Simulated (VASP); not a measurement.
# YNiC2 (Amm2) in VASP: further runs

The runs below take YNiC2 through single point, relaxation of cell and atoms, with PBE, rev-vdW-DF2.

Everything below comes from runs of VASP 6.6.1. Logs are shortened: lines on timing, memory, paths and dates and some standing lists are left out, and cuts for length are marked.

### 1 The structure

Symmetry: Amm2, No. 38, orthorhombic system. Conventional cell: a = 3.611 Å, b = 4.486 Å, c = 5.982 Å, α = 90.00°, β = 90.00°, γ = 90.00°. Y (site symmetry mm2) is surrounded by 8 C at 2.64 to 2.67 Å and 6 Ni at 2.95 Å. Around Ni (site symmetry mm2) lie 4 C at 1.93 to 1.98 Å. C (site symmetry m) is surrounded by 1 C at 1.37 Å.

The cell is a database's computed one.

### 2 Single point, PBE, collinear spin, ferromagnetic start

File INCAR:

```
SYSTEM = YNiC2
PREC = Accurate
ENCUT = 520
EDIFF = 1E-7
ISMEAR = 0
SIGMA = 0.013000000000000001
LREAL = .FALSE.
LASPH = .TRUE.
NELM = 120
ALGO = Normal
ISIF = 2
LWAVE = .FALSE.
LCHARG = .FALSE.
ISPIN = 2
MAGMOM = 0 1 0 0
LORBIT = 11
LMAXMIX = 4
GGA = PE
```

File KPOINTS:

```
regular mesh
0
G
  7 8 8
  0 0 0
```

File POSCAR:

```
YNiC2
1.0
    3.6105177600      0.0000000000      0.0000000000
    0.0000000000      2.2427958100      2.9912346600
    0.0000000000     -2.2427958100      2.9912346600
Y Ni C
1 1 2
Direct
    0.0000000000      0.0031364700      0.0031364700
    0.5000000000      0.6134320900      0.6134320900
    0.5000000000      0.1505910600      0.4558403800
    0.5000000000      0.4558403800      0.1505910600
```

Potentials or basis: VASP PAW PBE potentials, release 64 (Y_sv, Ni, C).

Launch:

```sh
$ cat potpaw_PBE.64/Y_sv/POTCAR potpaw_PBE.64/Ni/POTCAR potpaw_PBE.64/C/POTCAR > POTCAR
$ mpirun -np 1 vasp_std > vasp.out
```

OUTCAR:

```text
SYSTEM = YNiC2
   PREC = Accurate
   ENCUT = 520
   EDIFF = 1E-7
   ISMEAR = 0
   LREAL = .FALSE.
   LASPH = .TRUE.
   NELM = 120
   ISIF = 2
   ISPIN = 2
   LORBIT = 11
   GGA = PE

 ion  position               nearest neighbor table
   1  0.000  0.003  0.003-   3 2.64   4 2.64   3 2.64   4 2.64   3 2.67   4 2.67   3 2.67   4 2.67
                             2 2.95   2 2.95   2 2.95   2 2.95   2 2.95   2 2.95
   2  0.500  0.613  0.613-   3 1.93   4 1.93   3 1.98   4 1.98   1 2.95   1 2.95   1 2.95   1 2.95
                             1 2.95   1 2.95
   3  0.500  0.151  0.456-   4 1.37   2 1.93   2 1.98   1 2.64   1 2.64   1 2.67   1 2.67
   4  0.500  0.456  0.151-   3 1.37   2 1.93   2 1.98   1 2.64   1 2.64   1 2.67   1 2.67

  LATTYP: Found a base centered orthorhombic cell.
 ALAT       =     4.4855916200
 B/A-ratio  =     1.3337079759
 C/A-ratio  =     0.8049145053

  Lattice vectors:

 A1 = (   0.0000000000,   2.2427958100,  -2.9912346600)
 A2 = (   0.0000000000,   2.2427958100,   2.9912346600)
 A3 = (   3.6105177600,   0.0000000000,   0.0000000000)

Analysis of symmetry for initial positions (statically):
=====================================================================
 Subroutine PRICEL returns:
 Original cell was already a primitive cell.

 Routine SETGRP: Setting up the symmetry group for a
 base centered orthorhombic supercell.

 Subroutine GETGRP returns: Found  4 space group operations
 (whereof  4 operations were pure point group operations)
 out of a pool of  8 trial point group operations.

The static configuration has the point symmetry C_2v.

Analysis of symmetry for dynamics (positions and initial velocities):
=====================================================================
 Subroutine PRICEL returns:
 Original cell was already a primitive cell.

 Routine SETGRP: Setting up the symmetry group for a
 base centered orthorhombic supercell.

 Subroutine GETGRP returns: Found  4 space group operations
 (whereof  4 operations were pure point group operations)
 out of a pool of  8 trial point group operations.

The dynamic configuration has the point symmetry C_2v.

Analysis of structural, dynamic, and magnetic symmetry:
=====================================================================
 Subroutine PRICEL returns:
 Original cell was already a primitive cell.

 Routine SETGRP: Setting up the symmetry group for a
 base centered orthorhombic supercell.

 Subroutine GETGRP returns: Found  4 space group operations
 (whereof  4 operations were pure point group operations)
 out of a pool of  8 trial point group operations.

The overall configuration has the point symmetry C_2v.

 Subroutine INISYM returns: Found  4 space group operations
 (whereof  4 operations are pure point group operations),
 and found     1 'primitive' translations

----------------------------------------------------------------------------------------

                                     Primitive cell

  volume of cell :      48.4440

  direct lattice vectors                    reciprocal lattice vectors
     3.610517760  0.000000000  0.000000000     0.276968586  0.000000000  0.000000000
     0.000000000  2.242795810  2.991234660     0.000000000  0.222936033  0.167155057
     0.000000000 -2.242795810  2.991234660     0.000000000 -0.222936033  0.167155057

  length of vectors
     3.610517760  3.738665248  3.738665248     0.276968586  0.278641863  0.278641863

  position of ions in fractional coordinates (direct lattice)
     0.000000000  0.003136470  0.003136470
     0.500000000  0.613432090  0.613432090
     0.500000000  0.150591060  0.455840380
     0.500000000  0.455840380  0.150591060

  ion indices of the primitive-cell ions
   primitive index   ion index
                 1           1
                 2           2
                 3           3
                 4           4

----------------------------------------------------------------------------------------

 KPOINTS: regular mesh

Automatic generation of k-mesh.
 Grid dimensions read from file:
 generate k-points for:    7    8    8

 Generating k-lattice:

  Cartesian coordinates                     Fractional coordinates (reciprocal lattice)
     0.039566941  0.000000000  0.000000000     0.142857143  0.000000000  0.000000000
     0.000000000  0.027867004  0.020894382     0.000000000  0.125000000  0.000000000
     0.000000000 -0.027867004  0.020894382     0.000000000  0.000000000  0.125000000

  Length of vectors
     0.039566941  0.034830233  0.034830233

  Shift w.r.t. Gamma in fractional coordinates (k-lattice)
     0.000000000  0.000000000  0.000000000

 Subroutine IBZKPT returns following result:
 ===========================================

 Found     84 irreducible k-points:

 Following reciprocal coordinates:
            Coordinates               Weight
  0.000000  0.000000  0.000000      1.000000
  0.142857  0.000000  0.000000      2.000000
  0.285714  0.000000  0.000000      2.000000
  0.428571  0.000000  0.000000      2.000000
  0.000000  0.125000  0.000000      4.000000
  0.142857  0.125000  0.000000      8.000000
[... 16 lines left out ...]
  0.285714  0.125000  0.125000      4.000000
  0.428571  0.125000  0.125000      4.000000
 [... further k-points ...]
   k-points           NKPTS =     84   k-points in BZ     NKDIM =     84   number of bands    NBANDS=     19
   number of dos      NEDOS =    301   number of ions     NIONS =      4
   total plane-waves  NPLWV =  21952
   dimension x,y,z NGX =    28 NGY =   28 NGZ =   28
   dimension x,y,z NGXF=    56 NGYF=   56 NGZF=   56
   ions per type =               1   1   2
   NGX,Y,Z   is equivalent  to a cutoff of  12.89, 12.45, 12.45 a.u.
   NGXF,Y,Z  is equivalent  to a cutoff of  25.79, 24.90, 24.90 a.u.
 SYSTEM =  YNiC2
   PREC   = accura    normal or accurate (medium, high low for compatibility)
   ISTART =      0    job   : 0-new  1-cont  2-samecut
   ICHARG =      2    charge: 1-file 2-atom 10-const
   ISPIN  =      2    spin polarized calculation?
   LNONCOLLINEAR =      F non collinear calculations
   LSORBIT =      F    spin-orbit coupling
   LASPH  =      T    aspherical Exc in radial PAW
   ENCUT  =  520.0 eV  38.22 Ry    6.18 a.u.   6.71  6.95  6.95*2*pi/ulx,y,z
   NELM   =    120;   NELMIN=  2; NELMDL= -5     # of ELM steps
   EDIFF  = 0.1E-06   stopping-criterion for ELM
   LREAL  =      F    real-space projection
   EDIFFG = 0.1E-05   stopping-criterion for IOM
   NSW    =      0    number of steps for IOM
   IBRION =     -1    ionic relax: 0-MD 1-quasi-New 2-CG
   NFREE  =      0    steps in history (QN), initial steepest desc. (CG)
   ISIF   =      2    stress and relaxation
   ISYM   =      2    0-nonsym 1-usesym 2-fastsym
   POTIM  = 0.5000    time-step for ionic-motion
   TEBEG  =    0.0;   TEEND  =   0.0 temperature during run
   PSTRESS=    0.0 pullay stress
   NELECT =      29.0000    total number of electrons
   NUPDOWN=      -1.0000    fix difference up-down
   EMIN   =  10.00;   EMAX   =-10.00  energy-range for DOS
   EFERMI =   0.00;   METHOD = LEGACY
   ISMEAR =     0;   SIGMA  =   0.01  broadening in eV -4-tet -1-fermi 0-gaus
   EFERMI_NEDOS =   21; number of points for ismear=-14 and -15
   IALGO  =     38    algorithm
   IMIX   =      4    mixing-type and parameters
     AMIX     =   0.40;   BMIX     =  1.00
     AMIX_MAG =   1.60;   BMIX_MAG =  1.00
  volume/ion in A,a.u.               =      12.11        81.73
  Fermi-wavevector in a.u.,A,eV,Ry     =   1.379730  2.607313 25.900816  1.903656
  Thomas-Fermi vector in A             =   2.504673
   LORBIT       =     11    0 simple, 1 ext, 2 COOP (PROOUT), +10 PAW based schemes
   GGA     = PE    functional components
   LHFCALC =     F    Hartree Fock is set to
   AEXX    =    0.0000 exact exchange contribution
   IVDW    =     0    specifies the selected vdW correction
   LEPSILON=     F    determine dielectric tensor
   LRPA    =     F    only Hartree local field effects (RPA)
 spin polarized calculation
 Gauss-broadening in eV      SIGMA  =   0.01
  energy-cutoff  :      520.00
  volume of cell :       48.44
 maximum number of plane-waves:      1326
 NGX is ok and might be reduce to    28
   NGX = 13   NGY = 13   NGZ = 13

 number of electron      29.0000000 magnetization       0.0020813

 number of electron      29.0000000 magnetization      -0.0000498

 Free energy of the ion-electron system (eV)
  ---------------------------------------------------
  ext. energy  EPLUGINS =         0.00000000
  ---------------------------------------------------
  free energy    TOTEN  =       -31.72810421 eV

  energy without entropy =      -31.72787660  energy(sigma->0) =      -31.72799041

 E-fermi :   6.9684     XC(G=0): -11.6842

 val. band max:        6.9672583937   @ k =   0.1429   0.3750   0.0000
 cond. band min:       6.9766061144   @ k =   0.2857   0.5000   0.2500
 fundamental gap:      0.0093477207
 Fermi energy:         6.9684358148

 spin component 1

 k-point     1 :       0.0000    0.0000    0.0000
  band No.  band energies     occupation
      1     -35.6810      1.00000
      2     -15.7011      1.00000
      3     -15.6277      1.00000
      4     -15.5913      1.00000
      5      -8.9944      1.00000
      6      -1.4622      1.00000
[... 11 lines left out ...]
     18      10.5046      0.00000
     19      10.6076      0.00000

 k-point     2 :       0.1429    0.0000    0.0000
  band No.  band energies     occupation
      1     -35.6763      1.00000
      2     -15.7983      1.00000
      3     -15.6193      1.00000
      4     -15.5787      1.00000
      5      -8.8631      1.00000
      6      -1.4064      1.00000
[... 476 lines left out ...]
 k-point    24 :       0.4286    0.1250    0.1250
  band No.  band energies     occupation
      1     -35.6530      1.00000
      2     -16.1328      1.00000
      3     -15.6062      1.00000
      4     -15.5772      1.00000
      5      -8.3371      1.00000
      6      -1.1866      1.00000
[... 11 lines left out ...]
     18      10.5829      0.00000
     19      11.7008      0.00000

 [... further k-points ...]

 spin component 2

 k-point     1 :       0.0000    0.0000    0.0000
  band No.  band energies     occupation
      1     -35.6810      1.00000
      2     -15.7011      1.00000
      3     -15.6277      1.00000
      4     -15.5913      1.00000
      5      -8.9944      1.00000
      6      -1.4622      1.00000
[... 11 lines left out ...]
     18      10.4724      0.00000
     19      10.5967      0.00000

 k-point     2 :       0.1429    0.0000    0.0000
  band No.  band energies     occupation
      1     -35.6763      1.00000
      2     -15.7984      1.00000
      3     -15.6194      1.00000
      4     -15.5787      1.00000
      5      -8.8631      1.00000
      6      -1.4064      1.00000
[... 476 lines left out ...]
 k-point    24 :       0.4286    0.1250    0.1250
  band No.  band energies     occupation
      1     -35.6530      1.00000
      2     -16.1328      1.00000
      3     -15.6063      1.00000
      4     -15.5772      1.00000
      5      -8.3371      1.00000
      6      -1.1866      1.00000
[... 11 lines left out ...]
     18      10.5829      0.00000
     19      11.7008      0.00000

 [... further k-points ...]
[... 5 lines left out ...]
  --------------------------------------------------------------------------------------
  -------------------------------------------------------------------------------------
  Total        0.0280700      1.1760914      0.8152908      0.0000000      0.0000000      0.0000000
  in kB        0.9283529     38.8966283     26.9639429      0.0000000      0.0000000      0.0000000
  external PRESSURE =      22.2629747 kB  Pullay stress =       0.0000000 kB

 VOLUME and BASIS-vectors are now :
 -----------------------------------------------------------------------------
  energy-cutoff  :      520.00
  volume of cell :       48.44
      direct lattice vectors                 reciprocal lattice vectors
     3.610517760  0.000000000  0.000000000     0.276968586  0.000000000  0.000000000
     0.000000000  2.242795810  2.991234660     0.000000000  0.222936033  0.167155057
     0.000000000 -2.242795810  2.991234660     0.000000000 -0.222936033  0.167155057

 POSITION                                       TOTAL-FORCE (eV/Angst)
 -----------------------------------------------------------------------------------
      0.00000      0.00000      0.01876         0.000000      0.000000     -0.008653
      1.80526      0.00000      3.66984         0.000000      0.000000      0.073684
      1.80526     -0.68461      1.81398         0.000000     -0.095115     -0.032515
      1.80526      0.68461      1.81398         0.000000      0.095115     -0.032515
 -----------------------------------------------------------------------------------
    total drift:                                0.000000      0.000000     -0.000250

  FREE ENERGIE OF THE ION-ELECTRON SYSTEM (eV)
  ---------------------------------------------------
  free  energy   TOTEN  =       -31.7281042135 eV

  energy  without entropy=      -31.7278766033  energy(sigma->0) =      -31.72799041

 total charge

# of ion       s       p       d       f       tot
--------------------------------------------------
    1        2.170   6.414   1.038   0.069   9.691
    2        0.527   0.727   8.430   0.000   9.684
    3        0.872   1.599   0.000   0.000   2.470
    4        0.872   1.599   0.000   0.000   2.470
--------------------------------------------------
tot          4.440  10.338   9.468   0.069  24.315

 magnetization (x)

# of ion       s       p       d       f       tot
--------------------------------------------------
    1       -0.000  -0.000  -0.000  -0.000  -0.000
    2       -0.000  -0.000  -0.000   0.000  -0.000
    3        0.000   0.000   0.000   0.000   0.000
    4        0.000   0.000   0.000   0.000   0.000
--------------------------------------------------
tot         -0.000  -0.000  -0.000  -0.000  -0.000
```

It took 3.5 min on 1 thread of AMD EPYC 7R13 (Zen 3), shared host; peak memory 0.26 GiB.

Results:

```yaml
Free_energy: -31.7281 eV
Pressure: 2.2 GPa
Largest_force: 0.101 eV/Å
Band_gap_on_the_k_mesh: none (metal or under the smearing width)
Net_moment: 0.00 μB per cell
Valence_electrons_inside_the_program's_atomic_spheres: Y 9.69; Ni 9.68; C 2.47
```

Forces on the atoms (eV/Å):
```
Y    0.000  0.000 -0.009
Ni   0.000  0.000  0.074
C    0.000 -0.095 -0.033
C    0.000  0.095 -0.033
```

(Continued in part 2 of 2.)
